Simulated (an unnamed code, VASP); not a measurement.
**BaTe: VASP beside the unnamed code**

Wanted: the spread between two codes on one cell, functional and k mesh.

Main program and level: unnamed code; plane waves, with VASP 6.6.1 beside it; band structure at HSE06.

The database entry behind the starting cell differs from later determinations by our own check (about 0.2 % short), so it need not match the best structure at ambient conditions.

## 1. Starting point

It takes space group Fm-3m (No. 225, cubic). Conventional cell: a = 6.986 Å, b = 6.986 Å, c = 6.986 Å, α = 90.00°, β = 90.00°, γ = 90.00°. Ba has 6 Te at 3.49 Å nearest. Nearest to Te lie 6 Ba at 3.49 Å. Farther neighbours and most contacts between anions are not listed.

## 2. The unnamed code: band structure, HSE06

The unnamed code runs on its default PAW (the set named soft_2) files.

Levels along a path test the potential and the projectors away from the mesh points.

input.yaml

```yaml
crystal:
  lattice:
    - [0.0, 3.493, 3.493]
    - [3.493, 0.0, 3.493]
    - [3.493, 3.493, 0.0]
  atoms:
    - { symbol: Ba, position: [0.0, 0.0, 0.0] }
    - { symbol: Te, position: [0.5, 0.5, 0.5] }
hamiltonian:
  xc: { exchange: pbe, correlation: pbe, exx: { coeff: 0.25, omega: 0.2 } }
  pseudopotentials: { kind: paw }
kpoints:
  mp_grid: { grid: [4, 4, 4] }
  band_path:
    path:
      - [0.0, 0.0, 0.0]
      - [0.5, 0.0, 0.5]
      - [0.5, 0.22222, 0.72222]
      - [0.40278, 0.34722, 0.75]
      - [0.125, 0.125, 0.25]
      - [0.27778, 0.27778, 0.27778]
      - [0.55556, 0.38889, 0.55556]
      - [0.58333, 0.25, 0.66667]
      - [0.5, 0.30556, 0.69444]
      - [0.48611, 0.48611, 0.52778]
      - [0.625, 0.25, 0.625]
      - [0.5, 0.0, 0.5]
    npoints: 1
scf:
  occupations: { method: gaussian, width: 0.03 }
  n_extra_bands: 7
output:
  forces: true
  stress: true
  eigenvalues: true
```

Command:

```bash
$ dft run input.yaml --threads 4 --pin off --max-ram 9216MiB --backend cpu --events-out ev --progress --plain --runs-dir out
```

Numbers of over 12 decimals in the logs are rounded to 6 here.

Log:

```text
Warning: output.stress: scf.convergence.dr2_threshold = 1e-7 eV (the SCF's general default) is looser than the 2e-10 eV advised for a printed stress (1e-10 eV for each atom of the cell: 2). What an SCF threshold leaves in a stress goes as its square root, and in the free energy as the threshold itself, and one threshold admits the most on a small cell: [figures from the program's tests cut] Set scf.convergence.dr2_threshold to 2e-10 eV or tighter. The threshold is an SCF's pass mark: one that does not reach it within its budget of iterations ends unconverged, or closes short of it on a stop that the run arms, and scf.convergence.dr2_threshold's page says what that costs each kind of run
Warning: output.stress: scf.exx.energy_threshold = 1e-6 eV is looser than the 2e-8 eV advised for a stress under a hybrid functional (1e-8 eV for each atom of the cell: 2). Every SCF of the exchange loop can meet its threshold on dr2 while the loop round them stops early: no threshold on dr2 bounds what that leaves in the stress. Set scf.exx.energy_threshold to 2e-8 eV or tighter. The threshold is the loop's pass mark: a loop that does not reach it within its budget of cycles ends unconverged, and scf.exx.energy_threshold's page has the law
scf.n_extra_bands = 7 over 13 filled bands (N_el = 26.0): the run solves 20 bands
Engine: dft, aarch64-unknown-linux-gnu
Pseudopotentials: kind: paw
Pseudopotential: Ba, paw, valence charge 10, recommended cutoff 420 eV (normal), Ba.paw
Pseudopotential: Te, paw, valence charge 16, recommended cutoff 420 eV (normal), Te.paw
Functional definition: unnamed
  parameter a_1 = 0.25
  parameter omega_1 = 0.2/angstrom
  exchange = pbe_x + (-a_1)*pbe_x_sr(omega_1) + a_1*exact_x_sr(omega_1)
  correlation = pbe_c
Crystal: 2 atoms, lattice volume = 85.237 Å³
Basis set: ecut = 420 eV, 1687 PW (Γ), exchange–correlation on 72×72×72 points (8 copies of the dense FFT grid, shifted against one another)
Bands: 20, of which v1, the nominal top of the filled ones, is band 13 counted from 1 (12 counted from 0)
Symmetry: 48 space group operations
Space group: Fm-3m (ITA 225), of the structure as read, at distance tolerance 4.4e-5 Å
k-points: 8 of 64
Non-local potential: Ba, projectors of the file, l = 0: 3, l = 1: 2, l = 2: 2, l = 3: 2
Non-local potential: Te, projectors of the file, l = 0: 2, l = 1: 2, l = 2: 2, l = 3: 2
PAW form: soft (Blöchl's): semilocal exchange-correlation on the pseudo side does not see the compensation charge
PAW frozen core: Ba, regenerated for the run's functional, and the local potential with it (the file was generated under x = pbe(κ = 0.804, μ = 0.219515), c = pbe(β = 0.066725))
PAW frozen core: Te, regenerated for the run's functional, and the local potential with it (the file was generated under x = pbe(κ = 0.804, μ = 0.219515), c = pbe(β = 0.066725))
PAW one-centre angular grid: Ba, 194 points (default); XC on 64 Gauss nodes
PAW one-centre angular grid: Te, 590 points (default); XC on 64 Gauss nodes
Initial density: superposition of atomic densities (neutral atoms: chi_scale 0, normalization atom), corrected by the library's trained network
Initial wavefunctions: pseudopotential atomic-orbital guess
Functional: x = pbe(κ = 0.804, μ = 0.219515), c = pbe(β = 0.066725), warm-up for x = pbe(κ = 0.804, μ = 0.219515) + 0.25 (exact − pbe) at short range (hse, ω = 0.2 Å⁻¹), c = pbe(β = 0.066725)
SCF iter   1: F=—  HF=-12933.120602 eV  |F-HF|=—  |Δ(HF+E_count)|=         —  Δρ=7.33e-4  dr2=1.08e-3  ethr=1.77e-3  ⟨swp⟩=15.4  Hψ=987  notcnv=1
preconditioner: auto → none  [insulator: Δε(μ)=1.561 eV  Ē_g=12.178 eV  σ=0.030 eV  W_gap=1.00  n_scr=14 (ndim 8)  ℏωp=15.0 eV  f_vac=0.011  D(μ)=0.00/eV (n_scr^D=0)]
iter 2 solved again at ethr=1.89e-7 eV; its pass at ethr=4.15e-6 eV (dr2=4.92e-5 eV) is discarded
SCF iter   2: F=-12933.121285 eV  HF=-12933.121276 eV  |F-HF|=8.76e-6  |Δ(HF+E_count)|=   6.74e-4  Δρ=2.64e-4  dr2=5.19e-5  ethr=1.89e-7  ⟨swp⟩=3.5  Hψ=866  notcnv=0  defer=1
SCF 1 stopped early in 2 iterations: F = -12933.121285 eV  dr2 = 5.19e-5
  greatest PAW one-centre occupation: 0.997 electrons in one spin orbital (limit 2), on the Te atom at site 1 (counted from 0), in its partial waves of l = 2
Initial density: handed on by an earlier stage of this run
Initial wavefunctions: those handed on with the density
Functional: x = pbe(κ = 0.804, μ = 0.219515) + 0.25 (exact − pbe) at short range (hse, ω = 0.2 Å⁻¹), c = pbe(β = 0.066725)
Exchange kernel: α = 0.2500, screened, ω = 0.2000 Å⁻¹, Wigner–Seitz truncation, v(0) = 1125.7408 eV·Å³, q-mesh 4×4×4, nearest image of the exchange supercell L = 19.76 Å, pair-density grid 18×18×18, without the augmentation charges, whose exchange is taken in its separable form by FFT convolution over the k-point mesh (sized by the pseudopotential files, 27×27×27 at the most), smooth part of the exact exchange by density-matrix convolution
Frozen-core exchange: fock
SCF iter   1: F=—  HF=-12942.745826 eV  |F-HF|=—  |Δ(HF+E_count)|=         —  Δρ=2.40e-3  dr2=1.11e-2  ethr=2.00e-6  ⟨swp⟩=11.2  Hψ=899  notcnv=0
preconditioner: auto → none  [insulator: Δε(μ)=2.333 eV  Ē_g=13.738 eV  σ=0.030 eV  W_gap=1.00  n_scr=14 (ndim 8)  ℏωp=15.0 eV  f_vac=0.011  D(μ)=0.00/eV (n_scr^D=0)]
SCF iter   2: F=—  HF=-12942.741845 eV  |F-HF|=—  |Δ(HF+E_count)|=   3.98e-3  Δρ=9.67e-4  dr2=8.18e-4  ethr=2.00e-6  ⟨swp⟩=5.0  Hψ=561  notcnv=0
SCF iter   3: F=—  HF=-12942.745101 eV  |F-HF|=—  |Δ(HF+E_count)|=   3.26e-3  Δρ=6.56e-4  dr2=2.48e-4  ethr=1.99e-6  ⟨swp⟩=4.9  Hψ=504  notcnv=0  defer=1
SCF iter   4: F=—  HF=-12942.745093 eV  |F-HF|=—  |Δ(HF+E_count)|=   7.17e-6  Δρ=2.95e-4  dr2=5.08e-5  ethr=9.22e-7  ⟨swp⟩=2.2  Hψ=269  notcnv=0
SCF iter   5: F=—  HF=-12942.745098 eV  |F-HF|=—  |Δ(HF+E_count)|=   4.95e-6  Δρ=9.39e-6  dr2=5.77e-6  ethr=1.61e-7  ⟨swp⟩=2.8  Hψ=273  notcnv=0
SCF iter   6: F=-12942.745148 eV  HF=-12942.745149 eV  |F-HF|=1.19e-6  |Δ(HF+E_count)|=   5.03e-5  Δρ=3.67e-5  dr2=2.26e-6  ethr=3.49e-10  ⟨swp⟩=6.6  Hψ=732  notcnv=0  defer=6
SCF 2 stopped early in 6 iterations: F = -12942.745148 eV  dr2 = 2.26e-6
  greatest PAW one-centre occupation: 0.998 electrons in one spin orbital (limit 2), on the Te atom at site 1 (counted from 0), in its partial waves of l = 2
hybrid outer 1: dexx = +3.741e-3 eV, tail = 5.12e-5 eV
Exchange kernel: α = 0.2500, screened, ω = 0.2000 Å⁻¹, Wigner–Seitz truncation, v(0) = 1125.7408 eV·Å³, q-mesh 4×4×4, nearest image of the exchange supercell L = 19.76 Å, pair-density grid 18×18×18, without the augmentation charges, whose exchange is taken in its separable form by FFT convolution over the k-point mesh (sized by the pseudopotential files, 27×27×27 at the most), smooth part of the exact exchange by density-matrix convolution
Frozen-core exchange: fock
SCF iter   1: F=—  HF=-12942.745196 eV  |F-HF|=—  |Δ(HF+E_count)|=         —  Δρ=2.47e-5  dr2=1.12e-6  ethr=9.85e-7  ⟨swp⟩=6.2  Hψ=380  notcnv=0
preconditioner: auto → none  [insulator: Δε(μ)=2.295 eV  Ē_g=13.739 eV  σ=0.030 eV  W_gap=1.00  n_scr=14 (ndim 8)  ℏωp=15.0 eV  f_vac=0.014  D(μ)=0.00/eV (n_scr^D=0)]
SCF iter   2: F=—  HF=-12942.745196 eV  |F-HF|=—  |Δ(HF+E_count)|=   1.49e-7  Δρ=9.76e-6  dr2=5.77e-8  ethr=4.29e-9  ⟨swp⟩=4.6  Hψ=403  notcnv=0
SCF iter   3: F=-12942.745196 eV  HF=-12942.745196 eV  |F-HF|=5.66e-10  |Δ(HF+E_count)|=   5.00e-9  Δρ=2.35e-6  dr2=1.19e-8  ethr=1.88e-10  ⟨swp⟩=4.5  Hψ=407  notcnv=0  defer=3
SCF 3 converged in 3 iterations: F = -12942.745196 eV  dr2 = 1.19e-8
  Residual-converged pass: ⟨swp⟩=4.0  Hψ=409  notcnv=0  max |occ|·‖R‖ = 2.3e-6 eV (tolerance 2.4e-6 eV)  dr2=1.17e-8  dr2_onsite=2.69e-10  max |Δocc| = 0.0e0
hybrid outer 2: dexx = +9.424e-8 eV, tail = 2.76e-8 eV, Δε = 2.10e-3 eV (about 1.42e-4 eV left of the loop's levels)
NSCF: frozen V_eff on 12 k-points
hybrid SCF converged: 2 outer / 9 inner (+2 warm-up), last move |dexx| = 9.42e-8 eV, tail = 2.76e-8 eV
Stability not checked: this state was not tested for a lower state beside it, because the functional holds exact exchange (a hybrid, or Hartree-Fock), whose exchange loop this test does not read (fock_operator; see scf.lower_state_search)
Free energy (F): -12942.745196 eV
Frozen-core exchange: fock
Harris-Foulkes:  -12942.745196 eV  (|F-HF|=5.66e-10)
Internal energy: -12942.745196 eV  (E = F + TS)
E sigma→0 (E₀):  -12942.745196 eV
Fermi energy:    7.102952 eV
--- Per-component energies (eV) ---
  E_band       = -378.366179
  E_kinetic    = 349.636415
  E_local      = -1840.428284  (includes V_loc(G=0)·N_el)
  E_nonlocal   = -254.582778
  E_hartree    = 1036.467908
  E_xc         = -235.908453
  E_vxc        = -193.768891  (∫ρ·V_xc dr)
  E_exx        = -64.627907  (= α·E_x^exact, valence–valence)
  E_paw        = -9891.417065  (= ΣΔE_a)
  E_vpaw       = -382.901053  (= ΣTr[D̂ρ^β])
  E_aug_tail   = -0.000180  (compensation charges beyond the density's cutoff)
  E_ewald      = -2041.556240
  E_core_change = -0.328608  (= ΣΔE_core)
  E_smearing   = -0.000000  (= −TS)
  E_closure    = -0.000003  (closes the sum)
  Σ components = -12942.745196   (vs F -12942.745196, Δ=0.00e0)
--- Forces (eV/Å), atoms counted from 1 ---
  atom   1  Ba    -0.00000000     0.00000000     0.00000000
  atom   2  Te     0.00000000    -0.00000000     0.00000000
  max |Σ_I F_I| component: 2.96e-30 eV/Å
--- Stress (GPa, compression-positive) ---
        0.832908      -0.000000      -0.000000
        0.000000       0.832908      -0.000000
       -0.000000       0.000000       0.832908
  P = ⅓ Tr σ = 0.8329 GPa (8.329 kbar)
--- Band table (eV; the first three rows and the last of 8) ---
  k-point 0: bands = [... 9 lower, -4.4331, 5.9558, 5.9558, 5.9558, 9.7815, 9.8011, 9.8011, 9.8011, ... 3 higher]
  k-point 1: bands = [... 9 lower, -3.9672, 4.5464, 5.2863, 5.2863, 9.9255, 10.5570, 10.5570, 11.7621, ... 3 higher]
  k-point 2: bands = [... 9 lower, -3.5363, 3.5838, 4.8026, 4.8026, 10.8777, 11.8013, 11.9886, 11.9886, ... 3 higher]
  k-point 7: bands = [... 9 lower, -3.9309, 4.6181, 4.9696, 4.9696, 10.3439, 10.3439, 11.7850, 12.2128, ... 3 higher]
```

It took 34 s on 4 threads of Arm Neoverse V2, shared host; peak memory 1.1 GiB.

(Part 1 of 2 ends here.)

[Lines on the potential files, build, host, timing and source positions are cut from VASP's logs without a mark.]

[Logs are printed without paths, hosts, clocks, repeated set-up lines and the standing remarks that a program may print on its own settings, such as how far it seeks lower states.]

[Hosts, paths, dates, database ids (printed as entryN), source tags and the programs' standing remarks are cut or masked in the printed files.]
